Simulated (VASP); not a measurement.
# FeI2 (P-3m1) in VASP: notebook

One crystal, FeI2, is run at these levels: PBEsol; tasks: single point.

Program: VASP 6.6.1. These are calculated values, not measurements. Logs are shortened: lines on timing, memory, paths and dates and some standing lists are left out, and cuts for length are marked.

## Step 1: The undisturbed crystal

It takes space group P-3m1 (No. 164, trigonal). Conventional cell: a = 4.040 Å, b = 4.040 Å, c = 6.750 Å, α = 90.00°, β = 90.00°, γ = 120.00°. Fe (site symmetry -3m) has 6 I at 2.88 Å as nearest neighbours. I (site symmetry 3m) has 3 Fe at 2.88 Å as nearest neighbours.

## Step 2: Single point, PBEsol (volume scaled by 0.66, no spin polarisation, PAW files)

Contents of INCAR:

```
PREC     = Accurate       # precision mode
ENCUT    = 520            # plane-wave cutoff, eV
EDIFF    = 1E-6           # SCF threshold, eV
ISMEAR   = -1             # smearing method
SIGMA    = 0.05           # smearing width, eV
LREAL    = F              # projectors in reciprocal space
LASPH    = T              # aspherical terms in the spheres
NELM     = 60             # most SCF steps
ALGO     = Normal         # electronic algorithm
ISIF     = 2              # what is computed and relaxed
LWAVE    = F              # write WAVECAR
LCHARG   = F              # write CHGCAR
GGA      = PS             # functional
NBANDS   = 18             # bands
```

Contents of KPOINTS:

```
Automatic mesh
0
Gamma
  8 8 5
```

Contents of POSCAR:

```
FeI2
1.0
    3.5174614272      0.0000000000      0.0000000000
   -1.7587307136      3.0462109528      0.0000000000
    0.0000000000      0.0000000000      5.8769466915
Fe I
1 2
Direct
    0.0000000000      0.0000000000      0.0000000000
    0.3333333333      0.6666666667      0.2500000000
    0.6666666667      0.3333333333      0.7500000000
```

Potentials or basis: VASP PAW PBE potentials, release 64 (Fe, I).

Launch:

```console
$ cat potpaw_PBE.64/Fe/POTCAR potpaw_PBE.64/I/POTCAR > POTCAR
$ mpirun -np 1 vasp_std > vasp.out
```

OUTCAR:

```text
PREC = Accurate
   ENCUT = 520
   EDIFF = 1E-6
   ISMEAR = -1
   LREAL = F
   LASPH = T
   NELM = 60
   ISIF = 2
   GGA = PS

 ion  position               nearest neighbor table
   1  0.000  0.000  0.000-   2 2.51   3 2.51   3 2.51   2 2.51   3 2.51   2 2.51
   2  0.333  0.667  0.250-   1 2.51   1 2.51   1 2.51
   3  0.667  0.333  0.750-   1 2.51   1 2.51   1 2.51

  LATTYP: Found a hexagonal cell.
 ALAT       =     3.5174614272
 C/A-ratio  =     1.6707920792

  Lattice vectors:

 A1 = (   3.5174614272,   0.0000000000,   0.0000000000)
 A2 = (  -1.7587307136,   3.0462109528,   0.0000000000)
 A3 = (   0.0000000000,   0.0000000000,   5.8769466915)

Analysis of symmetry for initial positions (statically):
=====================================================================
 Subroutine PRICEL returns:
 Original cell was already a primitive cell.

 Routine SETGRP: Setting up the symmetry group for a
 hexagonal supercell.

 Subroutine GETGRP returns: Found 12 space group operations
 (whereof 12 operations were pure point group operations)
 out of a pool of 24 trial point group operations.

The static configuration has the point symmetry D_3d.

Analysis of symmetry for dynamics (positions and initial velocities):
=====================================================================
 Subroutine PRICEL returns:
 Original cell was already a primitive cell.

 Routine SETGRP: Setting up the symmetry group for a
 hexagonal supercell.

 Subroutine GETGRP returns: Found 12 space group operations
 (whereof 12 operations were pure point group operations)
 out of a pool of 24 trial point group operations.

The dynamic configuration has the point symmetry D_3d.

 Subroutine INISYM returns: Found 12 space group operations
 (whereof 12 operations are pure point group operations),
 and found     1 'primitive' translations

----------------------------------------------------------------------------------------

                                     Primitive cell

  volume of cell :      62.9711

  direct lattice vectors                    reciprocal lattice vectors
     3.517461427  0.000000000  0.000000000     0.284295939  0.164138337  0.000000000
    -1.758730714  3.046210953  0.000000000     0.000000000  0.328276674  0.000000000
     0.000000000  0.000000000  5.876946691     0.000000000  0.000000000  0.170156384

  length of vectors
     3.517461427  3.517461427  5.876946691     0.328276674  0.328276674  0.170156384

  position of ions in fractional coordinates (direct lattice)
     0.000000000  0.000000000  0.000000000
     0.333333333  0.666666667  0.250000000
     0.666666667  0.333333333  0.750000000

  ion indices of the primitive-cell ions
   primitive index   ion index
                 1           1
                 2           2
                 3           3

----------------------------------------------------------------------------------------

 KPOINTS: Automatic mesh

Automatic generation of k-mesh.
 Grid dimensions read from file:
 generate k-points for:    8    8    5

 Generating k-lattice:

  Cartesian coordinates                     Fractional coordinates (reciprocal lattice)
     0.035536992  0.020517292  0.000000000     0.125000000 -0.000000000  0.000000000
     0.000000000  0.041034584  0.000000000     0.000000000  0.125000000  0.000000000
     0.000000000  0.000000000  0.034031277     0.000000000  0.000000000  0.200000000

  Length of vectors
     0.041034584  0.041034584  0.034031277

  Shift w.r.t. Gamma in fractional coordinates (k-lattice)
     0.000000000  0.000000000  0.000000000

 Subroutine IBZKPT returns following result:
 ===========================================

 Found     40 irreducible k-points:

 Following reciprocal coordinates:
            Coordinates               Weight
  0.000000  0.000000  0.000000      1.000000
  0.125000 -0.000000  0.000000      6.000000
  0.250000 -0.000000  0.000000      6.000000
  0.375000  0.000000  0.000000      6.000000
  0.500000 -0.000000  0.000000      3.000000
  0.125000  0.125000  0.000000      6.000000
[... 16 lines left out ...]
 -0.125000  0.500000  0.200000     12.000000
  0.250000  0.250000  0.200000     12.000000
 [... further k-points ...]
   k-points           NKPTS =     40   k-points in BZ     NKDIM =     40   number of bands    NBANDS=     18
   number of dos      NEDOS =    301   number of ions     NIONS =      3
   total plane-waves  NPLWV =  37632
   dimension x,y,z NGX =    28 NGY =   28 NGZ =   48
   dimension x,y,z NGXF=    56 NGYF=   56 NGZF=   96
   ions per type =               1   2
   NGX,Y,Z   is equivalent  to a cutoff of  13.23, 13.23, 13.58 a.u.
   NGXF,Y,Z  is equivalent  to a cutoff of  26.47, 26.47, 27.16 a.u.
 SYSTEM =  unknown system
   PREC   = accura    normal or accurate (medium, high low for compatibility)
   ISTART =      0    job   : 0-new  1-cont  2-samecut
   ICHARG =      2    charge: 1-file 2-atom 10-const
   ISPIN  =      1    spin polarized calculation?
   LNONCOLLINEAR =      F non collinear calculations
   LSORBIT =      F    spin-orbit coupling
   LASPH  =      T    aspherical Exc in radial PAW
   ENCUT  =  520.0 eV  38.22 Ry    6.18 a.u.   6.54  6.54 10.93*2*pi/ulx,y,z
   NELM   =     60;   NELMIN=  2; NELMDL= -5     # of ELM steps
   EDIFF  = 0.1E-05   stopping-criterion for ELM
   LREAL  =      F    real-space projection
   EDIFFG = 0.1E-04   stopping-criterion for IOM
   NSW    =      0    number of steps for IOM
   IBRION =     -1    ionic relax: 0-MD 1-quasi-New 2-CG
   NFREE  =      0    steps in history (QN), initial steepest desc. (CG)
   ISIF   =      2    stress and relaxation
   ISYM   =      2    0-nonsym 1-usesym 2-fastsym
   POTIM  = 0.5000    time-step for ionic-motion
   TEBEG  =    0.0;   TEEND  =   0.0 temperature during run
   PSTRESS=    0.0 pullay stress
   NELECT =      22.0000    total number of electrons
   NUPDOWN=      -1.0000    fix difference up-down
   EMIN   =  10.00;   EMAX   =-10.00  energy-range for DOS
   EFERMI =   0.00;   METHOD = LEGACY
   ISMEAR =    -1;   SIGMA  =   0.05  broadening in eV -4-tet -1-fermi 0-gaus
   EFERMI_NEDOS =   21; number of points for ismear=-14 and -15
   IALGO  =     38    algorithm
   IMIX   =      4    mixing-type and parameters
     AMIX     =   0.40;   BMIX     =  1.00
     AMIX_MAG =   1.60;   BMIX_MAG =  1.00
  volume/ion in A,a.u.               =      20.99       141.65
  Fermi-wavevector in a.u.,A,eV,Ry     =   1.153016  2.178884 18.088212  1.329446
  Thomas-Fermi vector in A             =   2.289663
   LORBIT       =      0    0 simple, 1 ext, 2 COOP (PROOUT), +10 PAW based schemes
   GGA     = PS    functional components
   LHFCALC =     F    Hartree Fock is set to
   AEXX    =    0.0000 exact exchange contribution
   IVDW    =     0    specifies the selected vdW correction
   LEPSILON=     F    determine dielectric tensor
   LRPA    =     F    only Hartree local field effects (RPA)
 non-spin polarized calculation
  energy-cutoff  :      520.00
  volume of cell :       62.97
 maximum number of plane-waves:      1732
 NGX is ok and might be reduce to    28
   NGX = 13   NGY = 13   NGZ = 21

 number of electron      21.9999995 magnetization

 Free energy of the ion-electron system (eV)
  ---------------------------------------------------
  ext. energy  EPLUGINS =         0.00000000
  ---------------------------------------------------
  free energy    TOTEN  =       -11.78276507 eV

  energy without entropy =      -11.77597474  energy(sigma->0) =      -11.77936990

 E-fermi :   9.1412     XC(G=0): -10.9780

 val. band max:        9.0703495810   @ k =   0.0000   0.2500   0.4000
 cond. band min:       9.2146340941   @ k =   0.2500   0.2500   0.0000
 fundamental gap:      0.1442845131
 Fermi energy:         9.1411536472

 k-point     1 :       0.0000    0.0000    0.0000
  band No.  band energies     occupation
      1      -7.2898      2.00000
      2      -5.3395      2.00000
      3       1.1126      2.00000
      4       5.3938      2.00000
      5       5.3938      2.00000
      6       7.8765      2.00000
[... 10 lines left out ...]
     17      15.7608      0.00000
     18      17.3068      0.00000

 k-point     2 :       0.1250   -0.0000    0.0000
  band No.  band energies     occupation
      1      -7.0909      2.00000
      2      -5.2260      2.00000
      3       1.3463      2.00000
      4       4.8656      2.00000
      5       5.3815      2.00000
      6       6.5003      2.00000
[... 10 lines left out ...]
     17      16.3515      0.00000
     18      16.8077      0.00000

 k-point     3 :       0.2500   -0.0000    0.0000
  band No.  band energies     occupation
      1      -6.5298      2.00000
      2      -4.9463      2.00000
      3       2.0181      2.00000
      4       3.5643      2.00000
      5       4.5468      2.00000
      6       5.3418      2.00000
[... 10 lines left out ...]
     17      16.4061      0.00000
     18      17.1766      0.00000

 k-point     4 :       0.3750    0.0000    0.0000
  band No.  band energies     occupation
      1      -5.7493      2.00000
      2      -4.7171      2.00000
      3       2.0464      2.00000
      4       3.0243      2.00000
      5       3.2733      2.00000
      6       5.3109      2.00000
[... 10 lines left out ...]
     17      15.6874      0.00000
     18      17.6715      0.00000

 k-point     5 :       0.5000   -0.0000    0.0000
  band No.  band energies     occupation
      1      -5.2061      2.00000
      2      -4.7718      2.00000
      3       1.4009      2.00000
      4       2.7683      2.00000
      5       3.9222      2.00000
      6       4.7003      2.00000
[... 10 lines left out ...]
     17      15.4043      0.00000
     18      17.6549      0.00000

 k-point     6 :       0.1250    0.1250    0.0000
  band No.  band energies     occupation
      1      -6.7101      2.00000
      2      -5.0273      2.00000
      3       1.7998      2.00000
      4       4.1137      2.00000
      5       5.0461      2.00000
      6       5.2448      2.00000
[... 10 lines left out ...]
     17      15.9563      0.00000
     18      16.5133      0.00000

 k-point     7 :       0.2500    0.1250    0.0000
  band No.  band energies     occupation
      1      -6.0311      2.00000
      2      -4.7567      2.00000
      3       2.6280      2.00000
      4       2.8921      2.00000
      5       3.5996      2.00000
      6       4.8637      2.00000
[... 10 lines left out ...]
     17      15.8859      0.00000
     18      17.4110      0.00000

 k-point     8 :       0.3750    0.1250    0.0000
  band No.  band energies     occupation
      1      -5.2982      2.00000
      2      -4.6849      2.00000
      3       1.7170      2.00000
      4       2.9430      2.00000
      5       3.6899      2.00000
      6       4.5538      2.00000
[... 10 lines left out ...]
     17      16.1056      0.00000
     18      17.9343      0.00000
[... 229 lines left out ...]
     17      15.6088      0.00000
     18      16.9104      0.00000

 k-point    20 :       0.2500    0.1250    0.2000
  band No.  band energies     occupation
      1      -5.9255      2.00000
      2      -4.9155      2.00000
      3       2.4510      2.00000
      4       3.1916      2.00000
      5       3.8585      2.00000
      6       4.8994      2.00000
[... 10 lines left out ...]
     17      15.6495      0.00000
     18      17.3503      0.00000

 k-point    21 :      -0.1250    0.3750    0.2000
  band No.  band energies     occupation
      1      -5.9426      2.00000
      2      -4.8856      2.00000
      3       2.3467      2.00000
      4       3.2177      2.00000
      5       3.6737      2.00000
      6       4.7982      2.00000
[... 10 lines left out ...]
     17      16.0073      0.00000
     18      17.5048      0.00000

 k-point    22 :       0.3750    0.1250    0.2000
  band No.  band energies     occupation
      1      -5.2175      2.00000
      2      -4.7682      2.00000
      3       1.6583      2.00000
      4       2.5454      2.00000
      5       4.1721      2.00000
      6       4.6751      2.00000
[... 10 lines left out ...]
     17      15.4714      0.00000
     18      16.6064      0.00000

 k-point    23 :      -0.1250    0.5000    0.2000
  band No.  band energies     occupation
      1      -5.2598      2.00000
      2      -4.7119      2.00000
      3       1.5720      2.00000
      4       2.5540      2.00000
      5       3.9487      2.00000
      6       4.6220      2.00000
[... 10 lines left out ...]
     17      15.9183      0.00000
     18      16.5623      0.00000

 k-point    24 :       0.2500    0.2500    0.2000
  band No.  band energies     occupation
      1      -5.3012      2.00000
      2      -4.6925      2.00000
      3       2.3281      2.00000
      4       2.4533      2.00000
      5       3.7604      2.00000
      6       4.2152      2.00000
[... 10 lines left out ...]
     17      16.5144      0.00000
     18      17.3715      0.00000

 [... further k-points ...]
[... 5 lines left out ...]
  --------------------------------------------------------------------------------------
  -------------------------------------------------------------------------------------
  Total        6.5315282      6.5315282      1.9880186     -0.0000000      0.0000000      0.0000000
  in kB      166.1821279    166.1821279     50.5812968     -0.0000000      0.0000000      0.0000000
  external PRESSURE =     127.6485176 kB  Pullay stress =       0.0000000 kB

 VOLUME and BASIS-vectors are now :
 -----------------------------------------------------------------------------
  energy-cutoff  :      520.00
  volume of cell :       62.97
      direct lattice vectors                 reciprocal lattice vectors
     3.517461427  0.000000000  0.000000000     0.284295939  0.164138337  0.000000000
    -1.758730714  3.046210953  0.000000000     0.000000000  0.328276674  0.000000000
     0.000000000  0.000000000  5.876946691     0.000000000  0.000000000  0.170156384

 POSITION                                       TOTAL-FORCE (eV/Angst)
 -----------------------------------------------------------------------------------
      0.00000      0.00000      0.00000        -0.000000      0.000000      0.000000
     -0.00000      2.03081      1.46924        -0.000000     -0.000000     -0.523357
      1.75873      1.01540      4.40771         0.000000      0.000000      0.523357
 -----------------------------------------------------------------------------------
    total drift:                               -0.000000     -0.000000     -0.000000

  FREE ENERGIE OF THE ION-ELECTRON SYSTEM (eV)
  ---------------------------------------------------
  free  energy   TOTEN  =       -11.7827650671 eV

  energy  without entropy=      -11.7759747357  energy(sigma->0) =      -11.77936990
```

Wall time 20 s (1 thread of Intel Xeon 6975P-C (Granite Rapids), shared host); peak memory 0.21 GiB.

Results:

```yaml
Free_energy: -11.7828 eV
Pressure: 12.8 GPa
Largest_force: 0.523 eV/Å
Band_gap_on_the_k_mesh: 0.14 eV, indirect (least direct gap 0.27 eV)
```

Forces in eV/Å, atoms in the order of the input:
```
Fe   0.000  0.000  0.000
I    0.000  0.000 -0.523
I    0.000  0.000  0.523
```

Stress tensor (GPa, compression positive):
```
16.62  0.00  0.00
 0.00 16.62  0.00
 0.00  0.00  5.06
```

Caveat: the PAW data sets were made with another functional, which shifts forces and pressure a little; spin-orbit coupling is left out, which moves the levels of the heavy elements; an odd mesh through Γ misses points on the zone boundary, where band edges often lie; the cell's inner coordinates are idealised or old, which leaves forces on the atoms; this functional lacks dispersion, which binds the layers, so the pressure and a relaxed spacing across them are unreliable. Spin polarisation is off, so any magnetic state and its effect on volume and gap are missing.

(Part 1 of 2 ends here.)
